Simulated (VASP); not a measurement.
# A VASP study of InAs (rev-vdW-DF2): structure first, properties next, part 3 of 6

Aim: relax InAs, then compute properties on the relaxed cell. The start is a cell from a database of measured crystal structures.

VASP 6.6.1, plane waves and PAW; the level of theory is named at each step.

So far. Step 4 (Single point with fields (rev-vdW-DF2)): In this run the pressure is 0.03 GPa, small enough to go on. Step 5 (Bands along the symmetry lines (rev-vdW-DF2)): There is no gap at this level: valence and conduction bands touch or overlap by little. The relaxed cell has a = 6.150 Å (conventional setting).

### 6. Total and projected DOS (rev-vdW-DF2)

Level of this step: rev-vdW-DF2; plane waves and PAW (In_d, As) (VASP).

A density of states needs more k-points than a total energy; ISMEAR = -5 takes tetrahedra, and LORBIT projects the states on the PAW spheres. The mesh is finer than in the run before.

Contents of INCAR:

```
SYSTEM = InAs
PREC = Accurate
ENCUT = 400
EDIFF = 1E-06
NELM = 100
ISMEAR = -5
SIGMA = 0.05
LREAL = .FALSE.
ALGO = Normal
GGA = MK
AGGAC = 0
LUSE_VDW = .TRUE.
PARAM1 = 0.1234
PARAM2 = 0.711357
ZAB_VDW = -1.8867
LASPH = .TRUE.
NBANDS = 21
LORBIT = 11
LWAVE = .FALSE.
LCHARG = .FALSE.
KPAR = 2
NEDOS = 2001
```

Contents of POSCAR:

```
InAs
1.0
    0.0000000000      3.0748316148      3.0748316148
    3.0748316148      0.0000000000      3.0748316148
    3.0748316148      3.0748316148      0.0000000000
In As
1 1
Direct
    0.0000000000      0.0000000000      0.0000000000
    0.2500000000      0.2500000000      0.2500000000
```

Contents of KPOINTS:

```
Automatic mesh
0
Gamma
11 11 11
0 0 0
```

The projector-augmented-wave data sets are In_d and As (PBE family, release 64).

On the command line:

```sh
$ mpirun -np 2 vasp_std
```

Output:

```text
[... set-up lines as in an earlier step ...]
 entering main loop
       N       E                     dE             d eps       ncg     rms          rms(c)
DAV:   1     0.124077655744E+03    0.12408E+03   -0.65958E+03  2411   0.736E+02
DAV:   2     0.660110470405E+01   -0.11748E+03   -0.11027E+03  2524   0.238E+02
DAV:   3    -0.351250498422E+01   -0.10114E+02   -0.10017E+02  2828   0.677E+01
DAV:   4    -0.379874839520E+01   -0.28624E+00   -0.28598E+00  2850   0.115E+01
DAV:   5    -0.381240076673E+01   -0.13652E-01   -0.13651E-01  3347   0.232E+00    0.387E+00
DAV:   6    -0.355895780246E+01    0.25344E+00   -0.29046E-01  3690   0.763E+00    0.207E+00
DAV:   7    -0.353546115407E+01    0.23497E-01   -0.75599E-02  3260   0.196E+00    0.683E-01
DAV:   8    -0.353488484647E+01    0.57631E-03   -0.10594E-02  2891   0.874E-01    0.161E-01
DAV:   9    -0.353507219858E+01   -0.18735E-03   -0.68309E-04  2820   0.194E-01    0.103E-01
DAV:  10    -0.353512324161E+01   -0.51043E-04   -0.95252E-05  2927   0.119E-01    0.482E-02
DAV:  11    -0.353513658350E+01   -0.13342E-04   -0.27424E-05  2638   0.610E-02    0.202E-02
DAV:  12    -0.353513669452E+01   -0.11102E-06   -0.16527E-06  2511   0.143E-02
   1 F= -.35351367E+01 E0= -.35351367E+01  d E =0.000000E+00
```

The job ended after 32 s (2 MPI ranks of Intel Xeon 6975P-C (Granite Rapids), shared host; peak memory 0.67 GiB).

Parts of OUTCAR (step 6):

```text
   k-points           NKPTS =     56   k-points in BZ     NKDIM =     56   number of bands    NBANDS=     21

   NELECT =      18.0000    total number of electrons

 E-fermi :   3.9228

 k-point     1 :       0.0000    0.0000    0.0000
  band No.  band energies     occupation
    ...
      5     -10.2801      2.00000
      6      -7.6641      2.00000
      7       3.3313      2.00000
      8       3.9220      2.00000
      9       3.9220      2.00000
     10       3.9220      0.00000
     11       7.7563      0.00000
     12       7.7563      0.00000
     13       7.7564      0.00000
     14      11.1199      0.00000
    ...

Total vdW correction in eV:      3.2660367

  Total        0.0091499      0.0091499      0.0091499      0.0000000      0.0000000     -0.0000000
  in kB        0.2521359      0.2521359      0.2521359      0.0000000      0.0000000     -0.0000000
  external PRESSURE =       0.2521359 kB  Pullay stress =       0.0000000 kB

  FREE ENERGIE OF THE ION-ELECTRON SYSTEM (eV)
  ---------------------------------------------------
  free  energy   TOTEN  =        -3.5351366945 eV

  energy  without entropy=       -3.5351366945  energy(sigma->0) =       -3.53513669

Total vdW correction in eV:      3.2660172

[... 7 parts as in an earlier step ...]

[... 10 further parts left out ...]
```

With tetrahedra the forces and stress of a metal are not exact derivatives of the energy.

Numbers from this step:

```
irreducible k-points   : 56
free energy (TOTEN)    : -3.535 eV
Fermi energy           : 3.923 eV
pressure               : 0.02521 GPa
DOS at the Fermi level : 6.66e-4 states/eV/cell
```

The density of states has structure finer than the step of the table below, so its rows give means over 1 eV, whole bins alone (the curve runs from -12.0 to 7.95 eV). Peaks (eV: height): total -9.8: 2.83, -5.4: 4.20, 4.2: 2.64, 5.1: 2.44; As p -5.4: 0.588, -2.9: 0.426, -1.0: 0.597, 4.2: 0.326; In p -2.0: 0.301, 4.2: 0.397, 5.1: 0.461, 6.6: 0.288; In s -5.4: 1.57, 2.3: 0.336; As s -9.8: 1.63.

States under -12.0 eV and over 8.0 eV are left out. Density of states against energy, zero at the Fermi level; means over each step; values in states/eV/cell:

| energy (eV) | total | As p | In p | In s | As s | In d |
| --- | --- | --- | --- | --- | --- | --- |
| -11 | 0.546 | 0.00168 | 0.00782 | 0.0567 | 0.263 | 0.0178 |
| -10 | 1.45 | 0.00252 | 0.0461 | 0.0564 | 0.788 | 0.0847 |
| -9 | 0 | 0 | 0 | 0 | 0 | 0 |
| -8 | 0 | 0 | 0 | 0 | 0 | 0 |
| -7 | 0 | 0 | 0 | 0 | 0 | 0 |
| -6 | 0.221 | 0.0304 | 0.00206 | 0.0921 | 0.00259 | 8.1e-4 |
| -5 | 1.31 | 0.186 | 0.0343 | 0.469 | 0.0544 | 0.00913 |
| -4 | 0.295 | 0.0442 | 0.0111 | 0.0838 | 0.0303 | 0.00545 |
| -3 | 0.877 | 0.209 | 0.119 | 0.0418 | 0.0190 | 0.0110 |
| -2 | 1.78 | 0.514 | 0.266 | 0.0338 | 0.0140 | 0.0267 |
| -1 | 1.37 | 0.474 | 0.187 | 0.0102 | 0.00438 | 0.0356 |
| 0 | 0.149 | 0.0600 | 0.0148 | 5.9e-4 | 3.4e-4 | 0.00632 |
| 1 | 0.202 | 0.0326 | 0.0160 | 0.0391 | 0.0220 | 0.00258 |
| 2 | 1.37 | 0.186 | 0.130 | 0.195 | 0.0847 | 0.0311 |
| 3 | 0.990 | 0.147 | 0.104 | 0.116 | 0.0369 | 0.0252 |
| 4 | 1.45 | 0.180 | 0.234 | 0.0601 | 0.0211 | 0.0442 |
| 5 | 1.66 | 0.191 | 0.333 | 0.0221 | 0.0155 | 0.0524 |
| 6 | 1.13 | 0.165 | 0.208 | 0.0134 | 0.0197 | 0.0408 |
| 7 | 1.12 | 0.156 | 0.204 | 0.0116 | 0.0162 | 0.0462 |

The finer mesh and the other smearing move the Fermi level by -0.02 eV from the 8×8×8 run, a small shift, which tests the Fermi level alone. Of the states within 0.3 eV of the Fermi level, the largest shares in the PAW spheres are As p 41 % and In p 9 %. The rest lies in smaller channels or between the spheres.

### 7. Vibrations at Γ (rev-vdW-DF2)

Zone-centre modes test whether the atoms sit at a minimum within this cell. IBRION = 6 takes the force constants from differences of forces between displaced cells, so the forces must be tight.

Contents of INCAR:

```
SYSTEM = InAs
PREC = Accurate
ENCUT = 400
EDIFF = 1E-08
NELM = 100
ISMEAR = 1
SIGMA = 0.2
LREAL = .FALSE.
ALGO = Normal
GGA = MK
AGGAC = 0
LUSE_VDW = .TRUE.
PARAM1 = 0.1234
PARAM2 = 0.711357
ZAB_VDW = -1.8867
LASPH = .TRUE.
NBANDS = 15
LORBIT = 11
LWAVE = .FALSE.
LCHARG = .FALSE.
KPAR = 2
IBRION = 6
NFREE = 2
POTIM = 0.015
ISIF = 2
NSW = 1
```

POSCAR is that of step 6.

KPOINTS is that of step 6.

On the command line:

```sh
$ mpirun -np 2 vasp_std
```

Output:

```text
[... set-up lines as in an earlier step ...]
 entering main loop
       N       E                     dE             d eps       ncg     rms          rms(c)
DAV:   1     0.108581049493E+03    0.10858E+03   -0.72148E+03  1694   0.106E+03
DAV:   2     0.321733744628E+01   -0.10536E+03   -0.10181E+03  1813   0.268E+02
DAV:   3    -0.363613276005E+01   -0.68535E+01   -0.68232E+01  2177   0.743E+01
DAV:   4    -0.380445122571E+01   -0.16832E+00   -0.16829E+00  2088   0.133E+01
DAV:   5    -0.381210108567E+01   -0.76499E-02   -0.76497E-02  2450   0.232E+00    0.386E+00
DAV:   6    -0.355825140146E+01    0.25385E+00   -0.41209E-01  2578   0.106E+01    0.211E+00
DAV:   7    -0.353531495222E+01    0.22936E-01   -0.10594E-01  2336   0.282E+00    0.665E-01
DAV:   8    -0.353467072543E+01    0.64423E-03   -0.10608E-02  2156   0.124E+00    0.170E-01
DAV:   9    -0.353487725299E+01   -0.20653E-03   -0.79257E-04  2067   0.293E-01    0.112E-01
DAV:  10    -0.353492718068E+01   -0.49928E-04   -0.11683E-04  2569   0.157E-01    0.628E-02
DAV:  11    -0.353493989320E+01   -0.12713E-04   -0.43233E-05  1891   0.978E-02    0.463E-02
DAV:  12    -0.353494051499E+01   -0.62179E-06   -0.55390E-06  2044   0.259E-02    0.571E-03
DAV:  13    -0.353494054567E+01   -0.30686E-07   -0.92223E-07  2156   0.517E-03    0.374E-03
DAV:  14    -0.353494057971E+01   -0.34033E-07   -0.33810E-08  2129   0.225E-03    0.102E-03
DAV:  15    -0.353494062736E+01   -0.47656E-07   -0.12324E-09  1365   0.363E-04    0.392E-04
DAV:  16    -0.353494064118E+01   -0.13815E-07   -0.20976E-09  1239   0.451E-04    0.755E-05
DAV:  17    -0.353494064311E+01   -0.19284E-08   -0.94286E-10  1057   0.235E-04
   1 F= -.35349406E+01 E0= -.35350953E+01  d E =0.463987E-03
 Found     2 degrees of freedom:
 Finite differences POTIM= 0.01500 DOF=   2
 bond charge predicted
       N       E                     dE             d eps       ncg     rms          rms(c)
DAV:   1    -0.353158541107E+01    0.33552E-02   -0.11907E+00  7999   0.646E+00    0.236E-01
DAV:   2    -0.353417130018E+01   -0.25859E-02   -0.26319E-02  9993   0.145E+00    0.790E-02
DAV:   3    -0.353417804269E+01   -0.67425E-05   -0.21106E-04  8760   0.154E-01    0.681E-02
DAV:   4    -0.353417886590E+01   -0.82321E-06   -0.15172E-05 10429   0.460E-02    0.422E-02
DAV:   5    -0.353417989852E+01   -0.10326E-05   -0.34872E-06  8345   0.288E-02    0.224E-03
DAV:   6    -0.353418002152E+01   -0.12300E-06   -0.43828E-07  9932   0.792E-03    0.300E-03
DAV:   7    -0.353418002437E+01   -0.28433E-08   -0.19968E-08  7293   0.102E-03
   2 F= -.35341800E+01 E0= -.35343369E+01  d E =0.470655E-03
[...]
3 F= -.35341804E+01 E0= -.35343373E+01  d E =0.470653E-03
[...]
4 F= -.35341726E+01 E0= -.35343295E+01  d E =0.470657E-03
 Finite differences progress:
  Degree of freedom:   2/  2
  Displacement:        1/  2
  Total:               3/  4
 bond charge predicted
       N       E                     dE             d eps       ncg     rms          rms(c)
DAV:   1    -0.353340665860E+01    0.76598E-03   -0.24953E-01  6515   0.205E+00    0.164E-01
DAV:   2    -0.353422314810E+01   -0.81649E-03   -0.96499E-03  8160   0.615E-01    0.592E-02
DAV:   3    -0.353417338752E+01    0.49761E-04   -0.14293E-04  7712   0.124E-01    0.207E-02
DAV:   4    -0.353417198358E+01    0.14039E-05   -0.28900E-05  9972   0.490E-02    0.774E-03
DAV:   5    -0.353417237972E+01   -0.39615E-06   -0.22410E-06  7558   0.122E-02    0.265E-03
DAV:   6    -0.353417247114E+01   -0.91418E-07   -0.24381E-07  8703   0.321E-03    0.886E-04
DAV:   7    -0.353417247701E+01   -0.58703E-08   -0.18536E-08  7680   0.165E-03
   5 F= -.35341725E+01 E0= -.35343294E+01  d E =0.470653E-03
 Finite differences progress:
  Degree of freedom:   2/  2
  Displacement:        2/  2
  Total:               4/  4
```

Elapsed: 2.9 min, on 2 MPI ranks; peak memory 0.99 GiB.

OUTCAR, selected parts (step 7):

```text
   k-points           NKPTS =     56   k-points in BZ     NKDIM =     56   number of bands    NBANDS=     15

   NELECT =      18.0000    total number of electrons

 E-fermi :   3.9653

 k-point     1 :       0.0000    0.0000    0.0000
  band No.  band energies     occupation
    ...
      6      -7.6639      2.00000
      7       3.3315      2.00007
      8       3.8930      1.56946
      9       3.9225      1.35280
     10       3.9504      1.12574
     11       7.7351     -0.00000
     12       7.7561     -0.00000
     13       7.7787     -0.00000
     14      11.1201      0.00000
     15      13.4914      0.00000

Total vdW correction in eV:      3.2660100

  Total        0.0098742      0.0116439      0.0116439      0.0000000      0.1066844      0.0000000
  in kB        0.2720940      0.3208590      0.3208590      0.0000000      2.9397987      0.0000000
  external PRESSURE =       0.3046040 kB  Pullay stress =       0.0000000 kB

 POSITION                                       TOTAL-FORCE (eV/Angst)
 -----------------------------------------------------------------------------------
      0.00000      0.00000      0.00000        -0.102502      0.000000      0.000000
      1.52242      1.53742      1.53742         0.102502     -0.000000     -0.000000
 -----------------------------------------------------------------------------------
    total drift:                                0.000032     -0.000000     -0.000000

  FREE ENERGIE OF THE ION-ELECTRON SYSTEM (eV)
  ---------------------------------------------------
  free  energy   TOTEN  =        -3.5341724770 eV

  energy  without entropy=       -3.5346431301  energy(sigma->0) =       -3.53432936

Total vdW correction in eV:      3.2660107

 Eigenvectors and eigenvalues of the dynamical matrix
 ----------------------------------------------------

   1 f  =    6.063781 THz    38.099862 2PiTHz  202.265973 cm-1    25.077773 meV
             X         Y         Z           dx          dy          dz
      0.000000  0.000000  0.000000    -0.627734    0.000000    0.000000
      1.537416  1.537416  1.537416     0.778428    0.000000    0.000000

   2 f  =    6.063781 THz    38.099862 2PiTHz  202.265973 cm-1    25.077773 meV
             X         Y         Z           dx          dy          dz
      0.000000  0.000000  0.000000     0.000000   -0.627734    0.000000
      1.537416  1.537416  1.537416     0.000000    0.778428    0.000000

   3 f  =    6.063781 THz    38.099862 2PiTHz  202.265973 cm-1    25.077773 meV
             X         Y         Z           dx          dy          dz
      0.000000  0.000000  0.000000     0.000000    0.000000   -0.627734
      1.537416  1.537416  1.537416     0.000000    0.000000    0.778428

   4 f/i=    0.005044 THz     0.031691 2PiTHz    0.168241 cm-1     0.020859 meV
             X         Y         Z           dx          dy          dz
      0.000000  0.000000  0.000000    -0.778428    0.000000    0.000000
      1.537416  1.537416  1.537416    -0.627734    0.000000    0.000000

   5 f/i=    0.005044 THz     0.031691 2PiTHz    0.168241 cm-1     0.020859 meV
             X         Y         Z           dx          dy          dz
      0.000000  0.000000  0.000000     0.000000    0.778428    0.000000
      1.537416  1.537416  1.537416     0.000000    0.627734    0.000000

   6 f/i=    0.005044 THz     0.031691 2PiTHz    0.168241 cm-1     0.020859 meV
             X         Y         Z           dx          dy          dz
      0.000000  0.000000  0.000000     0.000000    0.000000    0.778428
      1.537416  1.537416  1.537416     0.000000    0.000000    0.627734

 ELASTIC MODULI CONTR FROM IONIC RELAXATION (kBar)
 Direction    XX          YY          ZZ          XY          YZ          ZX
 --------------------------------------------------------------------------------
 XX           0.0000      0.0000      0.0000      0.0000      0.0000      0.0000
 YY           0.0000      0.0000      0.0000      0.0000      0.0000      0.0000
 ZZ           0.0000      0.0000      0.0000      0.0000      0.0000      0.0000
 XY           0.0000      0.0000      0.0000   -204.6562      0.0000      0.0000
 YZ           0.0000      0.0000      0.0000      0.0000   -204.6562      0.0000
 ZX           0.0000      0.0000      0.0000      0.0000      0.0000   -204.6562
 --------------------------------------------------------------------------------

[... 7 parts as in an earlier step ...]

[... 9 further parts left out ...]
```

CONTCAR:

```
InAs
   1.00000000000000
     0.0000000000000000    3.0748316147999999    3.0748316147999999
     3.0748316147999999    0.0000000000000000    3.0748316147999999
     3.0748316147999999    3.0748316147999999    0.0000000000000000
  In              As
     1     1
Direct
     0.0000000000000000    0.0000000000000000    0.0000000000000000
     0.2524391579571058    0.2475608420428942    0.2475608420428942
```

The last energy, forces, stress and levels in OUTCAR belong to the last displaced cell, not to the cell of POSCAR.

Numbers from this step:

| Quantity | Value |
| --- | --- |
| bands | 15 |
| pressure of the cell | 0.02557 GPa |
| largest force of the cell | 0 eV/Å |

The modes at Γ (shares of kinetic energy by element, %):

| mode | frequency (cm⁻¹) | symmetry | In % | As % |
| --- | --- | --- | --- | --- |
| 1 | -0.2 | acoustic | 61 | 39 |
| 2 | -0.2 | acoustic | 61 | 39 |
| 3 | -0.2 | acoustic | 61 | 39 |
| 4 | 202.3 | T2 | 39 | 61 |
| 5 | 202.3 | T2 | 39 | 61 |
| 6 | 202.3 | T2 | 39 | 61 |

Displacements in mode 5 (202.3 cm⁻¹), the largest set to 1:
```
In1  0.00 -0.65  0.00
As2  0.00  1.00  0.00
```

The three acoustic modes lie within 0.2 cm⁻¹ of zero, and all others are real. By the characters of their eigenvectors the optical modes sort into (cm⁻¹) Raman active: T2 202; infrared active: T2 202.

### 8. Optical spectrum (rev-vdW-DF2)

LOPTICS sums transitions from filled to empty bands. NBANDS is raised for it.

Contents of INCAR:

```
SYSTEM = InAs
PREC = Accurate
ENCUT = 400
EDIFF = 1E-06
NELM = 100
ISMEAR = 0
SIGMA = 0.05
LREAL = .FALSE.
ALGO = Normal
GGA = MK
AGGAC = 0
LUSE_VDW = .TRUE.
PARAM1 = 0.1234
PARAM2 = 0.711357
ZAB_VDW = -1.8867
LASPH = .TRUE.
NBANDS = 25
LORBIT = 11
LWAVE = .FALSE.
LCHARG = .FALSE.
KPAR = 2
LOPTICS = .TRUE.
NEDOS = 1500
CSHIFT = 0.1
```

POSCAR is that of step 7.

KPOINTS is that of step 7.

On the command line:

```sh
$ mpirun -np 2 vasp_std
```

Output:

```text
[... set-up lines as in an earlier step ...]
 entering main loop
       N       E                     dE             d eps       ncg     rms          rms(c)
DAV:   1     0.127491321480E+03    0.12749E+03   -0.63228E+03  2938   0.644E+02
DAV:   2     0.824999160677E+01   -0.11924E+03   -0.11028E+03  3059   0.217E+02
DAV:   3    -0.348141171866E+01   -0.11731E+02   -0.11601E+02  3442   0.623E+01
DAV:   4    -0.379979180024E+01   -0.31838E+00   -0.31808E+00  3397   0.102E+01
DAV:   5    -0.381235778984E+01   -0.12566E-01   -0.12565E-01  4161   0.191E+00    0.387E+00
DAV:   6    -0.355914540720E+01    0.25321E+00   -0.23202E-01  4354   0.639E+00    0.204E+00
DAV:   7    -0.353550168662E+01    0.23644E-01   -0.64525E-02  3874   0.165E+00    0.702E-01
DAV:   8    -0.353496330547E+01    0.53838E-03   -0.10384E-02  3604   0.737E-01    0.153E-01
DAV:   9    -0.353512829014E+01   -0.16498E-03   -0.61024E-04  3445   0.162E-01    0.994E-02
DAV:  10    -0.353518174104E+01   -0.53451E-04   -0.82322E-05  3501   0.964E-02    0.430E-02
DAV:  11    -0.353519476280E+01   -0.13022E-04   -0.22415E-05  3156   0.490E-02    0.144E-02
DAV:  12    -0.353519481445E+01   -0.51645E-07   -0.99039E-07  3111   0.112E-02
   1 F= -.35351948E+01 E0= -.35351650E+01  d E =-.597236E-04
 optical routines
 imaginary and real dielectric function
 recalculating local potential from charge density
 direction            1
 direction            2
 direction            3
```

Wall time 42 s (2 MPI ranks); peak memory 0.79 GiB.

From OUTCAR (step 8):

```text
   k-points           NKPTS =     56   k-points in BZ     NKDIM =     56   number of bands    NBANDS=     25

   NELECT =      18.0000    total number of electrons

 E-fermi :   3.9376

 k-point     1 :       0.0000    0.0000    0.0000
  band No.  band energies     occupation
    ...
      6      -7.6641      2.00000
      7       3.3313      2.00000
      8       3.9220      1.34044
      9       3.9220      1.34044
     10       3.9220      1.34042
     11       7.7563      0.00000
     12       7.7563      0.00000
     13       7.7563      0.00000
     14      11.1198      0.00000
     15      13.4915      0.00000
    ...

  Total        0.0091795      0.0091795      0.0091795      0.0000000      0.0000000     -0.0000000
  in kB        0.2529500      0.2529500      0.2529500      0.0000000      0.0000000     -0.0000000
  external PRESSURE =       0.2529500 kB  Pullay stress =       0.0000000 kB

  FREE ENERGIE OF THE ION-ELECTRON SYSTEM (eV)
  ---------------------------------------------------
  free  energy   TOTEN  =        -3.5351948144 eV

  energy  without entropy=       -3.5351350908  energy(sigma->0) =       -3.53516495

Total vdW correction in eV:      3.2660169

Total vdW correction in eV:      3.2660169

 plasma frequency squared (from intraband transitions) (eV^2)
  --------------------------------------------------------------------------------------
       0.004       0.000       0.000
       0.000       0.004      -0.000
       0.000       0.000       0.004

[... 9 parts as in an earlier step ...]

[... 8 further parts left out ...]
```

These are independent-particle spectra without excitons or local fields, and fine structure depends on the mesh and on CSHIFT. The intraband (Drude) part is not in this spectrum.

This step gave:

```yaml
bands: 25
fermi_energy: 3.938 eV
pressure: 0.02530 GPa
```

The imaginary dielectric function, xx has structure finer than the step of the table below, so its rows give means over 0.5 eV, whole bins alone (the curve runs from 0 to 25.0 eV). Peaks (eV: height): 0.75: 11.6, 1.67: 16.6, 2.51: 13.9, 3.82: 21.9, 4.44: 15.9, 5.37: 9.51.

Imaginary dielectric function, xx against photon energy; means over each step:

| photon energy (eV) | imaginary dielectric function, xx |
| --- | --- |
| 0.5 | 4.25 |
| 1.0 | 6.17 |
| 1.5 | 13.2 |
| 2.0 | 11.3 |
| 2.5 | 11.4 |
| 3.0 | 9.65 |
| 3.5 | 14.0 |
| 4.0 | 18.1 |
| 4.5 | 13.0 |
| 5.0 | 7.10 |
| 5.5 | 7.68 |
| 6.0 | 6.65 |
| 6.5 | 3.57 |
| 7.0 | 3.22 |
| 7.5 | 2.34 |
| 8.0 | 2.16 |
| 8.5 | 1.52 |
| 9.0 | 1.24 |
| 9.5 | 1.09 |
| 10.0 | 1.02 |
| 10.5 | 0.610 |
| 11.0 | 0.553 |
| 11.5 | 0.478 |
| 12.0 | 0.470 |
| 12.5 | 0.515 |
| 13.0 | 0.457 |
| 13.5 | 0.377 |
| 14.0 | 0.273 |
| 14.5 | 0.244 |
| 15.0 | 0.222 |
| 15.5 | 0.242 |
| 16.0 | 0.274 |
| 16.5 | 0.319 |
| 17.0 | 0.278 |
| 17.5 | 0.251 |
| 18.0 | 0.242 |
| 18.5 | 0.362 |
| 19.0 | 0.316 |
| 19.5 | 0.350 |
| 20.0 | 0.256 |
| 20.5 | 0.197 |
| 21.0 | 0.206 |
| 21.5 | 0.164 |
| 22.0 | 0.171 |
| 22.5 | 0.173 |
| 23.0 | 0.150 |
| 23.5 | 0.112 |
| 24.0 | 0.107 |
| 24.5 | 0.161 |

The real dielectric function, xx by photon energy:

| photon energy (eV) | real dielectric function, xx |
| --- | --- |
| 0 | 18.6 |
| 1 | 15.5 |
| 2 | 11.4 |
| 3 | 9.58 |
| 4 | -0.367 |
| 5 | -1.64 |
| 6 | -4.51 |
| 7 | -3.09 |
| 8 | -2.74 |
| 9 | -1.72 |
| 10 | -1.41 |
| 11 | -0.617 |
| 12 | -0.337 |
| 13 | -0.205 |
| 14 | -0.0362 |
| 15 | 0.153 |
| 16 | 0.323 |
| 17 | 0.289 |
| 18 | 0.502 |
| 19 | 0.472 |
| 20 | 0.408 |
| 21 | 0.501 |
| 22 | 0.558 |
| 23 | 0.580 |
| 24 | 0.681 |

(Part 3 of 6 ends here.)

[Lines on the potential files, build, host, timing and source positions are cut from VASP's logs without a mark.]

[Logs are printed without paths, hosts, clocks, repeated set-up lines and the standing remarks that a program may print on its own settings, such as how far it seeks lower states.]

[Hosts, paths, dates, database ids (printed as entryN), source tags and the programs' standing remarks are cut or masked in the printed files.]

[A measured line is paired with the nearest computed mode of its activity, which favours agreement.]

[In band tables of VASP the shares of atoms and orbitals are scaled to a sum of 1 inside the atoms' spheres.]
